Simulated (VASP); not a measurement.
# SrAl2H2 (P-3m1) in VASP: notebook

SrAl2H2 is run at these levels: PBEsol; tasks: single point.

All numbers are computed with VASP 6.6.1; they aren't measurements. Logs are shortened: lines on timing, memory, paths and dates and some standing lists are left out, and cuts for length are marked.

### Step 1. The cell of the first run

The structure is trigonal, space group P-3m1 (No. 164). Conventional cell: a = 4.706 Å, b = 4.706 Å, c = 5.099 Å, α = 90.00°, β = 90.00°, γ = 120.00°. Within 3.6 Å of Sr (site symmetry -3m) lie 6 H at 2.76 Å and 6 Al at 3.59 Å. Within 2.4 Å of Al (site symmetry 3m) lie 1 H at 1.84 Å. Within 2.4 Å of H (site symmetry 3m) lie 1 Al at 1.84 Å.

### Step 2. Single point, PBEsol (strain +0.040 along x and y, +0.080 along z)

Input file INCAR:

```
SYSTEM = SrAl2H2
PREC = Accurate
ENCUT = 520
EDIFF = 1E-6
ISMEAR = 0
SIGMA = 0.15
LREAL = .FALSE.
LASPH = .TRUE.
NELM = 100
ALGO = Normal
ISIF = 2
LWAVE = .FALSE.
LCHARG = .FALSE.
GGA = PS
NBANDS = 17
```

Input file KPOINTS:

```
Automatic mesh
0
G
  12 12 10
  0 0 0
```

Input file POSCAR:

```
SrAl2H2
1.0
    4.7063098565      0.0000000000      0.0000000000
   -2.3531549283      4.0757838938      0.0000000000
    0.0000000000      0.0000000000      5.0991120000
Sr Al H
1 2 2
Direct
    0.0000000000      0.0000000000      0.0000000000
    0.3333333333      0.6666666667      0.4589000000
    0.6666666667      0.3333333333      0.5411000000
    0.3333333333      0.6666666667      0.0976000000
    0.6666666667      0.3333333333      0.9024000000
```

Potentials or basis: VASP PAW PBE potentials, release 64 (Sr_sv, Al, H).

The run is started by

```bash
cat potpaw_PBE.64/Sr_sv/POTCAR potpaw_PBE.64/Al/POTCAR potpaw_PBE.64/H/POTCAR > POTCAR
mpirun -np 1 vasp_std > vasp.out
```

OUTCAR:

```text
SYSTEM = SrAl2H2
   PREC = Accurate
   ENCUT = 520
   EDIFF = 1E-6
   ISMEAR = 0
   LREAL = .FALSE.
   LASPH = .TRUE.
   NELM = 100
   ISIF = 2
   GGA = PS

 ion  position               nearest neighbor table
   1  0.000  0.000  0.000-   4 2.76   5 2.76   5 2.76   4 2.76   5 2.76   4 2.76   2 3.59   3 3.59
                             2 3.59   3 3.59   3 3.59   2 3.59   3 3.87   2 3.87   3 3.87   2 3.87
   2  0.333  0.667  0.459-   4 1.84   3 2.75   3 2.75   3 2.75   1 3.59   1 3.59   1 3.59   1 3.87
                             1 3.87   1 3.87
   3  0.667  0.333  0.541-   5 1.84   2 2.75   2 2.75   2 2.75   1 3.59   1 3.59   1 3.59   1 3.87
                             1 3.87   1 3.87
   4  0.333  0.667  0.098-   2 1.84   1 2.76   1 2.76   1 2.76
   5  0.667  0.333  0.902-   3 1.84   1 2.76   1 2.76   1 2.76

  LATTYP: Found a hexagonal cell.
 ALAT       =     4.7063098565
 C/A-ratio  =     1.0834628734

  Lattice vectors:

 A1 = (   4.7063098565,   0.0000000000,   0.0000000000)
 A2 = (  -2.3531549283,   4.0757838938,   0.0000000000)
 A3 = (   0.0000000000,   0.0000000000,   5.0991120000)

Analysis of symmetry for initial positions (statically):
=====================================================================
 Subroutine PRICEL returns:
 Original cell was already a primitive cell.

 Routine SETGRP: Setting up the symmetry group for a
 hexagonal supercell.

 Subroutine GETGRP returns: Found 12 space group operations
 (whereof 12 operations were pure point group operations)
 out of a pool of 24 trial point group operations.

The static configuration has the point symmetry D_3d.

Analysis of symmetry for dynamics (positions and initial velocities):
=====================================================================
 Subroutine PRICEL returns:
 Original cell was already a primitive cell.

 Routine SETGRP: Setting up the symmetry group for a
 hexagonal supercell.

 Subroutine GETGRP returns: Found 12 space group operations
 (whereof 12 operations were pure point group operations)
 out of a pool of 24 trial point group operations.

The dynamic configuration has the point symmetry D_3d.

 Subroutine INISYM returns: Found 12 space group operations
 (whereof 12 operations are pure point group operations),
 and found     1 'primitive' translations

----------------------------------------------------------------------------------------

                                     Primitive cell

  volume of cell :      97.8107

  direct lattice vectors                    reciprocal lattice vectors
     4.706309856  0.000000000  0.000000000     0.212480697  0.122675788  0.000000000
    -2.353154928  4.075783894  0.000000000     0.000000000  0.245351576  0.000000000
     0.000000000  0.000000000  5.099112000     0.000000000  0.000000000  0.196112578

  length of vectors
     4.706309856  4.706309857  5.099112000     0.245351576  0.245351576  0.196112578

  position of ions in fractional coordinates (direct lattice)
     0.000000000  0.000000000  0.000000000
     0.333333333  0.666666667  0.458900000
     0.666666667  0.333333333  0.541100000
     0.333333333  0.666666667  0.097600000
     0.666666667  0.333333333  0.902400000

  ion indices of the primitive-cell ions
   primitive index   ion index
                 1           1
                 2           2
                 3           3
                 4           4
                 5           5

----------------------------------------------------------------------------------------

 KPOINTS: Automatic mesh

Automatic generation of k-mesh.
 Grid dimensions read from file:
 generate k-points for:   12   12   10

 Generating k-lattice:

  Cartesian coordinates                     Fractional coordinates (reciprocal lattice)
     0.017706725  0.010222982  0.000000000     0.083333333  0.000000000  0.000000000
     0.000000000  0.020445965  0.000000000     0.000000000  0.083333333  0.000000000
     0.000000000  0.000000000  0.019611258     0.000000000  0.000000000  0.100000000

  Length of vectors
     0.020445965  0.020445965  0.019611258

  Shift w.r.t. Gamma in fractional coordinates (k-lattice)
     0.000000000  0.000000000  0.000000000

 Subroutine IBZKPT returns following result:
 ===========================================

 Found    162 irreducible k-points:

 Following reciprocal coordinates:
            Coordinates               Weight
  0.000000  0.000000  0.000000      1.000000
  0.083333 -0.000000  0.000000      6.000000
  0.166667  0.000000  0.000000      6.000000
  0.250000 -0.000000  0.000000      6.000000
  0.333333  0.000000  0.000000      6.000000
  0.416667  0.000000  0.000000      6.000000
[... 16 lines left out ...]
  0.166667  0.000000  0.100000      6.000000
  0.000000  0.166667  0.100000      6.000000
 [... further k-points ...]
   k-points           NKPTS =    162   k-points in BZ     NKDIM =    162   number of bands    NBANDS=     17
   number of dos      NEDOS =    301   number of ions     NIONS =      5
   total plane-waves  NPLWV =  51840
   dimension x,y,z NGX =    36 NGY =   36 NGZ =   40
   dimension x,y,z NGXF=    72 NGYF=   72 NGZF=   80
   ions per type =               1   2   2
   NGX,Y,Z   is equivalent  to a cutoff of  12.72, 12.72, 13.04 a.u.
   NGXF,Y,Z  is equivalent  to a cutoff of  25.43, 25.43, 26.08 a.u.
 SYSTEM =  SrAl2H2
   PREC   = accura    normal or accurate (medium, high low for compatibility)
   ISTART =      0    job   : 0-new  1-cont  2-samecut
   ICHARG =      2    charge: 1-file 2-atom 10-const
   ISPIN  =      1    spin polarized calculation?
   LNONCOLLINEAR =      F non collinear calculations
   LSORBIT =      F    spin-orbit coupling
   LASPH  =      T    aspherical Exc in radial PAW
   ENCUT  =  520.0 eV  38.22 Ry    6.18 a.u.   8.75  8.75  9.48*2*pi/ulx,y,z
   NELM   =    100;   NELMIN=  2; NELMDL= -5     # of ELM steps
   EDIFF  = 0.1E-05   stopping-criterion for ELM
   LREAL  =      F    real-space projection
[... 7 lines left out ...]
   TEBEG  =    0.0;   TEEND  =   0.0 temperature during run
   PSTRESS=    0.0 pullay stress
   NELECT =      18.0000    total number of electrons
   NUPDOWN=      -1.0000    fix difference up-down
   EMIN   =  10.00;   EMAX   =-10.00  energy-range for DOS
   EFERMI =   0.00;   METHOD = LEGACY
   ISMEAR =     0;   SIGMA  =   0.15  broadening in eV -4-tet -1-fermi 0-gaus
   EFERMI_NEDOS =   21; number of points for ismear=-14 and -15
   IALGO  =     38    algorithm
   IMIX   =      4    mixing-type and parameters
     AMIX     =   0.40;   BMIX     =  1.00
     AMIX_MAG =   1.60;   BMIX_MAG =  1.00
  volume/ion in A,a.u.               =      19.56       132.01
  Fermi-wavevector in a.u.,A,eV,Ry     =   0.931187  1.759688 11.797739  0.867109
  Thomas-Fermi vector in A             =   2.057654
   LORBIT       =      0    0 simple, 1 ext, 2 COOP (PROOUT), +10 PAW based schemes
   GGA     = PS    functional components
   LHFCALC =     F    Hartree Fock is set to
   AEXX    =    0.0000 exact exchange contribution
   IVDW    =     0    specifies the selected vdW correction
   LEPSILON=     F    determine dielectric tensor
   LRPA    =     F    only Hartree local field effects (RPA)
 non-spin polarized calculation
 Gauss-broadening in eV      SIGMA  =   0.15
  energy-cutoff  :      520.00
  volume of cell :       97.81
 maximum number of plane-waves:      2665
 NGX is ok and might be reduce to    36
   NGX = 17   NGY = 17   NGZ = 19

 number of electron      18.0000002 magnetization

 Free energy of the ion-electron system (eV)
  ---------------------------------------------------
  ext. energy  EPLUGINS =         0.00000000
  ---------------------------------------------------
  free energy    TOTEN  =       -17.74220332 eV

  energy without entropy =      -17.73841696  energy(sigma->0) =      -17.74031014

 E-fermi :   3.1883     XC(G=0):  -8.6370

 val. band max:        3.1686779791   @ k =   0.0000   0.0000   0.3000
 cond. band min:       3.2261213481   @ k =   0.0833  -0.0000   0.4000
 fundamental gap:      0.0574433691
 Fermi energy:         3.1882527272

 k-point     1 :       0.0000    0.0000    0.0000
  band No.  band energies     occupation
      1     -33.0028      2.00000
      2     -15.0155      2.00000
      3     -14.9646      2.00000
      4     -14.9646      2.00000
      5      -4.9544      2.00000
      6      -0.8722      2.00000
[... 9 lines left out ...]
     16       6.9211      0.00000
     17       6.9211      0.00000

 k-point     2 :       0.0833   -0.0000    0.0000
  band No.  band energies     occupation
      1     -33.0026      2.00000
      2     -15.0148      2.00000
      3     -14.9702      2.00000
      4     -14.9657      2.00000
      5      -4.8930      2.00000
      6      -0.9588      2.00000
[... 9 lines left out ...]
     16       6.9214      0.00000
     17       7.0685      0.00000

 k-point     3 :       0.1667    0.0000    0.0000
  band No.  band energies     occupation
      1     -33.0021      2.00000
      2     -15.0128      2.00000
      3     -14.9852      2.00000
      4     -14.9687      2.00000
      5      -4.7128      2.00000
      6      -1.2008      2.00000
[... 9 lines left out ...]
     16       7.1914      0.00000
     17       7.5393      0.00000

 k-point     4 :       0.2500   -0.0000    0.0000
  band No.  band energies     occupation
      1     -33.0014      2.00000
      2     -15.0103      2.00000
      3     -15.0054      2.00000
      4     -14.9727      2.00000
      5      -4.4254      2.00000
      6      -1.5563      2.00000
[... 9 lines left out ...]
     16       7.5952      0.00000
     17       8.2470      0.00000
[... 343 lines left out ...]
      1     -33.0026      2.00000
      2     -15.0170      2.00000
      3     -14.9700      2.00000
      4     -14.9656      2.00000
      5      -4.8386      2.00000
      6      -1.2260      2.00000
[... 9 lines left out ...]
     16       6.8174      0.00000
     17       7.2418      0.00000

 k-point    23 :       0.1667    0.0000    0.1000
  band No.  band energies     occupation
      1     -33.0021      2.00000
      2     -15.0150      2.00000
      3     -14.9850      2.00000
      4     -14.9685      2.00000
      5      -4.6589      2.00000
      6      -1.3706      2.00000
[... 9 lines left out ...]
     16       7.1117      0.00000
     17       7.4982      0.00000

 k-point    24 :       0.0000    0.1667    0.1000
  band No.  band energies     occupation
      1     -33.0021      2.00000
      2     -15.0149      2.00000
      3     -14.9850      2.00000
      4     -14.9685      2.00000
      5      -4.6619      2.00000
      6      -1.3358      2.00000
[... 9 lines left out ...]
     16       7.1838      0.00000
     17       7.2952      0.00000

 [... further k-points ...]

------------------------ aborting loop because EDIFF is reached ----------------------------------------

  FORCE on cell =-STRESS in cart. coord.  units (eV):
  Direction    XX          YY          ZZ          XY          YZ          ZX
  --------------------------------------------------------------------------------------
  -------------------------------------------------------------------------------------
  Total       -3.7150215     -3.7150215     -5.1215992      0.0000000     -0.0000000     -0.0000000
  in kB      -60.8535196    -60.8535196    -83.8938170      0.0000000     -0.0000000     -0.0000000
  external PRESSURE =     -68.5336187 kB  Pullay stress =       0.0000000 kB

 VOLUME and BASIS-vectors are now :
 -----------------------------------------------------------------------------
  energy-cutoff  :      520.00
  volume of cell :       97.81
      direct lattice vectors                 reciprocal lattice vectors
     4.706309856  0.000000000  0.000000000     0.212480697  0.122675788  0.000000000
    -2.353154928  4.075783894  0.000000000     0.000000000  0.245351576  0.000000000
     0.000000000  0.000000000  5.099112000     0.000000000  0.000000000  0.196112578

 POSITION                                       TOTAL-FORCE (eV/Angst)
 -----------------------------------------------------------------------------------
      0.00000      0.00000      0.00000         0.000000      0.000000      0.000000
     -0.00000      2.71719      2.33998         0.000000     -0.000000     -0.300388
      2.35315      1.35859      2.75913        -0.000000      0.000000      0.300388
     -0.00000      2.71719      0.49767         0.000000     -0.000000      0.541155
      2.35315      1.35859      4.60144        -0.000000      0.000000     -0.541155
 -----------------------------------------------------------------------------------
    total drift:                               -0.000000      0.000000     -0.000000

  FREE ENERGIE OF THE ION-ELECTRON SYSTEM (eV)
  ---------------------------------------------------
  free  energy   TOTEN  =       -17.7422033171 eV

  energy  without entropy=      -17.7384169624  energy(sigma->0) =      -17.74031014
```

It took 5.2 min on 1 thread of Oxide Virtual Turin-like, shared host; peak memory 0.39 GiB.

Results:

- Free energy: -17.7422 eV
- Pressure: -6.9 GPa
- Largest force: 0.541 eV/Å
- Band gap on the k mesh: zero (bands 9 and 10 overlap by 0.47 eV)

Forces on the atoms (eV/Å):
```
Sr   0.000  0.000  0.000
Al   0.000  0.000 -0.300
Al   0.000  0.000  0.300
H    0.000  0.000  0.541
H    0.000  0.000 -0.541
```

Caveat: the cell differs from its parent crystal (strain +0.040 along x and y, +0.080 along z); the cell stands under tension; the PAW data sets were made with another functional, which shifts forces and pressure a little.

### Step 3. Single point, PBEsol (strain +0.080 along x and y, +0.040 along z)

Input file INCAR:

```
PREC = Accurate
ENCUT = 520
EDIFF = 1E-6
ISMEAR = 0
SIGMA = 0.15
LREAL = F
LASPH = T
NELM = 60
ALGO = Normal
ISIF = 2
LWAVE = F
LCHARG = F
GGA = PS
NBANDS = 17
```

Input file KPOINTS:

```
Automatic mesh
0
Gamma
  12 12 10
```

Edit POSCAR of step 2 so:

```diff
@@ -2,5 +2,5 @@
 1.0
-    4.7063098565      0.0000000000      0.0000000000
-   -2.3531549283      4.0757838938      0.0000000000
-    0.0000000000      0.0000000000      5.0991120000
+    4.8873217741      0.0000000000      0.0000000000
+   -2.4436608870      4.2325448128      0.0000000000
+    0.0000000000      0.0000000000      4.9102560000
 Sr Al H
```

Potentials or basis: VASP PAW PBE potentials, release 64 (Sr_sv, Al, H).

The run is started by

```bash
cat potpaw_PBE.64/Sr_sv/POTCAR potpaw_PBE.64/Al/POTCAR potpaw_PBE.64/H/POTCAR > POTCAR
mpirun -np 1 vasp_std > vasp.out
```

Wall time 6.3 min (1 thread of Oxide Virtual Turin-like, shared host); peak memory 0.4 GiB.

The run converged. Its results:

| Quantity | Value |
| --- | --- |
| Free energy | -17.5612 eV |
| Pressure | -7.7 GPa |
| Largest force | 0.248 eV/Å |
| Band gap on the k mesh | zero (bands 9 and 10 overlap by 0.25 eV) |

Forces in eV/Å, atoms in the order of the input:
```
Sr   0.000  0.000  0.000
Al   0.000  0.000 -0.120
Al   0.000  0.000  0.120
H    0.000  0.000  0.248
H    0.000  0.000 -0.248
```

Stress tensor (GPa, compression positive):
```
-8.62  0.00  0.00
 0.00 -8.62  0.00
 0.00  0.00 -5.82
```

Levels at points of the mesh, in eV from the Fermi level:
| k point | band 7 | band 8 | band 9 | band 10 | band 11 | band 12 |
| --- | --- | --- | --- | --- | --- | --- |
| (0.00, 0.00, 0.00) | -2.86 | -0.56 | -0.56 | 0.26 | 2.26 | 2.26 |
| (0.50, 0.00, 0.00) | -2.51 | -1.78 | -1.04 | 0.00 | 1.42 | 2.20 |
| (0.00, 0.00, 0.50) | -2.40 | 0.25 | 0.25 | 0.54 | 0.98 | 0.98 |
| (0.50, 0.00, 0.50) | -3.71 | -3.45 | -1.23 | 0.96 | 2.05 | 3.21 |

Caveat: the cell differs from its parent crystal (strain +0.080 along x and y, +0.040 along z); the cell stands under tension; the PAW data sets were made with another functional, which shifts forces and pressure a little.

The gap in the log of VASP goes by the Fermi energy; the results here count the filled bands.